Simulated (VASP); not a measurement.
# ZrZn (Pm-3m) in VASP: a series of runs

ZrZn is run at these levels: r2SCAN; tasks: relaxation of the atoms.

Program: VASP 6.6.1. These are calculated values, not measurements. Logs are shortened: lines on timing, memory, paths and dates and some standing lists are left out, and cuts for length are marked.

## 1. The cell of the first run

Symmetry: Pm-3m, No. 221, cubic system. Conventional cell: a = 3.302 Å, b = 3.302 Å, c = 3.302 Å, α = 90.00°, β = 90.00°, γ = 90.00°. Within 3.8 Å of Zr (site symmetry m-3m) lie 8 Zn at 2.86 Å and 6 Zr at 3.30 Å. Within 3.8 Å of Zn (site symmetry m-3m) lie 8 Zr at 2.86 Å and 6 Zn at 3.30 Å.

## 2. Relaxation of the atoms, r2SCAN

The input, POSCAR:

```
ZrZn
1.0
    3.3016146500      0.0000000000      0.0000000000
    0.0000000000      3.3016146500      0.0000000000
    0.0000000000      0.0000000000      3.3016146500
Zr Zn
1 1
Direct
    0.5000000000      0.5000000000      0.5000000000
    0.0000000000      0.0000000000      0.0000000000
```

The input, INCAR.step1:

```
ALGO = Normal
EDIFF = 1E-4
ENCUT = 520
GGA = PE
ISMEAR = -1
LASPH = True
LCHARG = False
LREAL = False
LWAVE = True
NELM = 60
PREC = Accurate
SIGMA = 0.1
```

The input, INCAR.step2:

```
ALGO = Normal
EDIFF = 1E-6
EDIFFG = -0.01
ENCUT = 520
IBRION = 2
ISIF = 2
ISMEAR = -1
ISTART = 1
LASPH = True
LCHARG = False
LMIXTAU = True
LREAL = False
LWAVE = False
METAGGA = R2SCAN
NELM = 60
NSW = 50
PREC = Accurate
SIGMA = 0.1
```

The input, KPOINTS:

```
k-points
0
Gamma
  10 10 10
```

Potentials or basis: VASP PAW PBE potentials, release 64 (Zr_sv, Zn).

Launch:

```console
$ cat potpaw_PBE.64/Zr_sv/POTCAR potpaw_PBE.64/Zn/POTCAR > POTCAR
$ cp INCAR.step1 INCAR
$ mpirun -np 1 vasp_std > vasp.out
$ cp INCAR.step2 INCAR
$ mpirun -np 1 vasp_std > vasp.out
```

OUTCAR:

```text
EDIFF = 1E-6
   EDIFFG = -0.01
   ENCUT = 520
   IBRION = 2
   ISIF = 2
   ISMEAR = -1
   ISTART = 1
   LASPH = True
   LREAL = False
   METAGGA = R2SCAN
   NELM = 60
   NSW = 50
   PREC = Accurate

 ion  position               nearest neighbor table
   1  0.500  0.500  0.500-   2 2.86   2 2.86   2 2.86   2 2.86   2 2.86   2 2.86   2 2.86   2 2.86

   2  0.000  0.000  0.000-   1 2.86   1 2.86   1 2.86   1 2.86   1 2.86   1 2.86   1 2.86   1 2.86

  LATTYP: Found a simple cubic cell.
 ALAT       =     3.3016146500

  Lattice vectors:

 A1 = (   3.3016146500,   0.0000000000,   0.0000000000)
 A2 = (   0.0000000000,   3.3016146500,   0.0000000000)
 A3 = (   0.0000000000,   0.0000000000,   3.3016146500)

Analysis of symmetry for initial positions (statically):
=====================================================================
 Subroutine PRICEL returns:
 Original cell was already a primitive cell.

 Routine SETGRP: Setting up the symmetry group for a
 simple cubic supercell.

 Subroutine GETGRP returns: Found 48 space group operations
 (whereof 48 operations were pure point group operations)
 out of a pool of 48 trial point group operations.

The static configuration has the point symmetry O_h .

Analysis of symmetry for dynamics (positions and initial velocities):
=====================================================================
 Subroutine PRICEL returns:
 Original cell was already a primitive cell.

 Routine SETGRP: Setting up the symmetry group for a
 simple cubic supercell.

 Subroutine GETGRP returns: Found 48 space group operations
 (whereof 48 operations were pure point group operations)
 out of a pool of 48 trial point group operations.

The dynamic configuration has the point symmetry O_h .

 Subroutine INISYM returns: Found 48 space group operations
 (whereof 48 operations are pure point group operations),
 and found     1 'primitive' translations

----------------------------------------------------------------------------------------

                                     Primitive cell

  volume of cell :      35.9898

  direct lattice vectors                    reciprocal lattice vectors
     3.301614650  0.000000000  0.000000000     0.302882106  0.000000000  0.000000000
     0.000000000  3.301614650  0.000000000     0.000000000  0.302882106  0.000000000
     0.000000000  0.000000000  3.301614650     0.000000000  0.000000000  0.302882106

  length of vectors
     3.301614650  3.301614650  3.301614650     0.302882106  0.302882106  0.302882106

[... 81 lines left out ...]
   LREAL  =      F    real-space projection
   EDIFFG = -.1E-01   stopping-criterion for IOM
   NSW    =     50    number of steps for IOM
   IBRION =      2    ionic relax: 0-MD 1-quasi-New 2-CG
   NFREE  =      1    steps in history (QN), initial steepest desc. (CG)
   ISIF   =      2    stress and relaxation
   ISYM   =      2    0-nonsym 1-usesym 2-fastsym
   POTIM  = 0.5000    time-step for ionic-motion
   TEBEG  =    0.0;   TEEND  =   0.0 temperature during run
   PSTRESS=    0.0 pullay stress
   NELECT =      24.0000    total number of electrons
   NUPDOWN=      -1.0000    fix difference up-down
   EMIN   =  10.00;   EMAX   =-10.00  energy-range for DOS
   EFERMI =   0.00;   METHOD = LEGACY
   ISMEAR =    -1;   SIGMA  =   0.10  broadening in eV -4-tet -1-fermi 0-gaus
   EFERMI_NEDOS =   21; number of points for ismear=-14 and -15
   IALGO  =     38    algorithm
   IMIX   =      4    mixing-type and parameters
     AMIX     =   0.40;   BMIX     =  1.00
     AMIX_MAG =   1.60;   BMIX_MAG =  1.00
  volume/ion in A,a.u.               =      17.99       121.44
  Fermi-wavevector in a.u.,A,eV,Ry     =   1.430273  2.702824 27.833168  2.045680
  Thomas-Fermi vector in A             =   2.550136
   LORBIT       =      0    0 simple, 1 ext, 2 COOP (PROOUT), +10 PAW based schemes
   METAGGA = R2SCAN    functional components
   LHFCALC =     F    Hartree Fock is set to
   AEXX    =    0.0000 exact exchange contribution
   IVDW    =     0    specifies the selected vdW correction
   LEPSILON=     F    determine dielectric tensor
   LRPA    =     F    only Hartree local field effects (RPA)
 conjugate gradient relaxation of ions
 non-spin polarized calculation
  energy-cutoff  :      520.00
  volume of cell :       35.99
 maximum number of plane-waves:       992
 NGX is ok and might be reduce to    28
   NGX = 13   NGY = 13   NGZ = 13

 number of electron      24.0000011 magnetization

 Free energy of the ion-electron system (eV)
  ---------------------------------------------------
  ext. energy  EPLUGINS =         0.00000000
  ---------------------------------------------------
  free energy    TOTEN  =       -32.30914562 eV

  energy without entropy =      -32.28776874  energy(sigma->0) =      -32.29845718

 E-fermi :   7.0618     XC(G=0): -12.6258

 val. band max:        7.0064408278   @ k =   0.5000   0.2000   0.1000
 cond. band min:       7.0678226398   @ k =   0.5000   0.3000   0.0000
 fundamental gap:      0.0613818120
 Fermi energy:         7.0618268598

 k-point     1 :       0.0000    0.0000    0.0000
  band No.  band energies     occupation
      1     -43.4934      2.00000
      2     -20.6412      2.00000
      3     -20.6412      2.00000
      4     -20.6412      2.00000
      5      -1.3944      2.00000
      6      -0.6583      2.00000
[... 433 lines left out ...]
      3     -20.6569      2.00000
      4     -20.6527      2.00000
      5      -0.5152      2.00000
      6      -0.4339      2.00000
[... 8 lines left out ...]
     15      10.4039      0.00000
     16      12.0676      0.00000

 [... further k-points ...]

------------------------ aborting loop because EDIFF is reached ----------------------------------------

  FORCE on cell =-STRESS in cart. coord.  units (eV):
  Direction    XX          YY          ZZ          XY          YZ          ZX
  --------------------------------------------------------------------------------------
  -------------------------------------------------------------------------------------
  Total        0.5755033      0.5755033      0.5755033     -0.0000000      0.0000000      0.0000000
  in kB       25.6200075     25.6200075     25.6200075     -0.0000000      0.0000000      0.0000000
  external PRESSURE =      25.6200075 kB  Pullay stress =       0.0000000 kB

 VOLUME and BASIS-vectors are now :
 -----------------------------------------------------------------------------
  energy-cutoff  :      520.00
  volume of cell :       35.99
      direct lattice vectors                 reciprocal lattice vectors
     3.301614650  0.000000000  0.000000000     0.302882106  0.000000000  0.000000000
     0.000000000  3.301614650  0.000000000     0.000000000  0.302882106  0.000000000
     0.000000000  0.000000000  3.301614650     0.000000000  0.000000000  0.302882106

 POSITION                                       TOTAL-FORCE (eV/Angst)
 -----------------------------------------------------------------------------------
      1.65081      1.65081      1.65081         0.000000      0.000000      0.000000
      0.00000      0.00000      0.00000         0.000000      0.000000      0.000000
 -----------------------------------------------------------------------------------
    total drift:                                0.000000      0.000000      0.000000

  FREE ENERGIE OF THE ION-ELECTRON SYSTEM (eV)
  ---------------------------------------------------
  free  energy   TOTEN  =       -32.3091456232 eV

  energy  without entropy=      -32.2877687438  energy(sigma->0) =      -32.29845718

 reached required accuracy - stopping structural energy minimisation
```

It took 2.8 min on 1 thread of Oxide Virtual Turin-like, shared host; peak memory 0.15 GiB.

What came out:

```
Free energy             : -32.3091 eV
Pressure after relaxing : 2.6 GPa
Band gap on the k mesh  : zero (band 12 reaches 7.07 eV, above the bottom of band 13 at 6.64 eV)
```

Final structure:
```xyz
2
Lattice="3.3016 0.0000 0.0000 0.0000 3.3016 0.0000 0.0000 0.0000 3.3016" Properties=species:S:1:pos:R:3 pbc="T T T"
Zr    1.6508    1.6508    1.6508
Zn    0.0000    0.0000    0.0000
```

Levels at points of the mesh, in eV from the Fermi level:
```
           k point  band 10  band 11  band 12  band 13  band 14  band 15
(0.00, 0.00, 0.00)    -7.30    -1.00    -1.00     3.90     3.90     3.90
(0.50, 0.00, 0.00)    -4.53    -4.40    -0.67     0.89     0.89     3.97
(0.50, 0.50, 0.00)    -4.60    -0.43    -0.43    -0.42     2.36     2.36
(0.50, 0.50, 0.50)    -2.94    -2.94    -2.94     0.64     5.34     5.34
```

Caveat: the relaxation stopped at its first step, so nothing moved; the PAW data sets were made with another functional, which shifts forces and pressure a little.

## 3. Relaxation of the atoms, r2SCAN

This run uses another cell than the first one, of 18.36 Å³/atom, 1.020 times its volume.

The input, POSCAR:

```
ZrZn
1.0
    3.3239235400      0.0000000000      0.0000000000
    0.0000000000      3.3239235400      0.0000000000
    0.0000000000      0.0000000000      3.3239235400
Zr Zn
1 1
Direct
    0.5000000000      0.5000000000      0.5000000000
    0.0000000000      0.0000000000      0.0000000000
```

The input, INCAR.step1:

```
  ALGO = Normal
  EDIFF = 1E-4
  ENCUT = 520
  GGA = PE
  ISMEAR = -1
  LASPH = T
  LCHARG = F
  LREAL = F
  LWAVE = T
  NELM = 60
  PREC = Accurate
  SIGMA = 0.1
```

The input, INCAR.step2:

```
  ALGO = Normal
  EDIFF = 1E-7
  EDIFFG = -0.01
  ENCUT = 520
  IBRION = 2
  ISIF = 2
  ISMEAR = -1
  ISTART = 1
  LASPH = T
  LCHARG = F
  LMIXTAU = T
  LREAL = F
  LWAVE = F
  METAGGA = R2SCAN
  NELM = 60
  NSW = 50
  PREC = Accurate
  SIGMA = 0.1
```

KPOINTS is that of step 2.

Potentials or basis: VASP PAW PBE potentials, release 64 (Zr_sv, Zn).

Launch:

```console
$ cat potpaw_PBE.64/Zr_sv/POTCAR potpaw_PBE.64/Zn/POTCAR > POTCAR
$ cp INCAR.step1 INCAR
$ mpirun -np 1 vasp_std > vasp.out
$ cp INCAR.step2 INCAR
$ mpirun -np 1 vasp_std > vasp.out
```

Run time: 2.7 min. Hardware: 1 thread of Oxide Virtual Turin-like, shared host; peak memory 0.15 GiB.

The run converged. Its results:

* Free energy: -32.3151 eV
* Pressure after relaxing: 0.1 GPa
* Band gap on the k mesh: zero (band 12 reaches 6.86 eV, above the bottom of band 13 at 6.44 eV)

Final structure:
```cif
data_structure
_symmetry_space_group_name_H-M 'P 1'
_symmetry_Int_Tables_number 1
_cell_length_a 3.3239
_cell_length_b 3.3239
_cell_length_c 3.3239
_cell_angle_alpha 90.000
_cell_angle_beta 90.000
_cell_angle_gamma 90.000
_cell_volume 36.72
loop_
_atom_site_label
_atom_site_type_symbol
_atom_site_fract_x
_atom_site_fract_y
_atom_site_fract_z
_atom_site_occupancy
Zr1 Zr 0.50000 0.50000 0.50000 1
Zn1 Zn 0.00000 0.00000 0.00000 1
```

Levels at points of the mesh, in eV from the Fermi level:
```tsv
k point	band 8	band 9	band 10	band 11	band 12	band 13	band 14	band 15	band 16
(0.00, 0.00, 0.00)	-7.26	-7.26	-7.26	-0.98	-0.98	3.81	3.81	3.81	5.80
(0.50, 0.00, 0.00)	-7.31	-7.22	-4.53	-4.35	-0.64	0.89	0.89	3.88	5.41
(0.50, 0.50, 0.00)	-7.42	-7.07	-4.54	-0.45	-0.45	-0.43	2.31	2.31	5.06
(0.50, 0.50, 0.50)	-7.06	-7.06	-2.86	-2.86	-2.86	0.58	5.20	5.20	6.04
```

Caveat: the relaxation stopped at its first step, so nothing moved; the PAW data sets were made with another functional, which shifts forces and pressure a little.
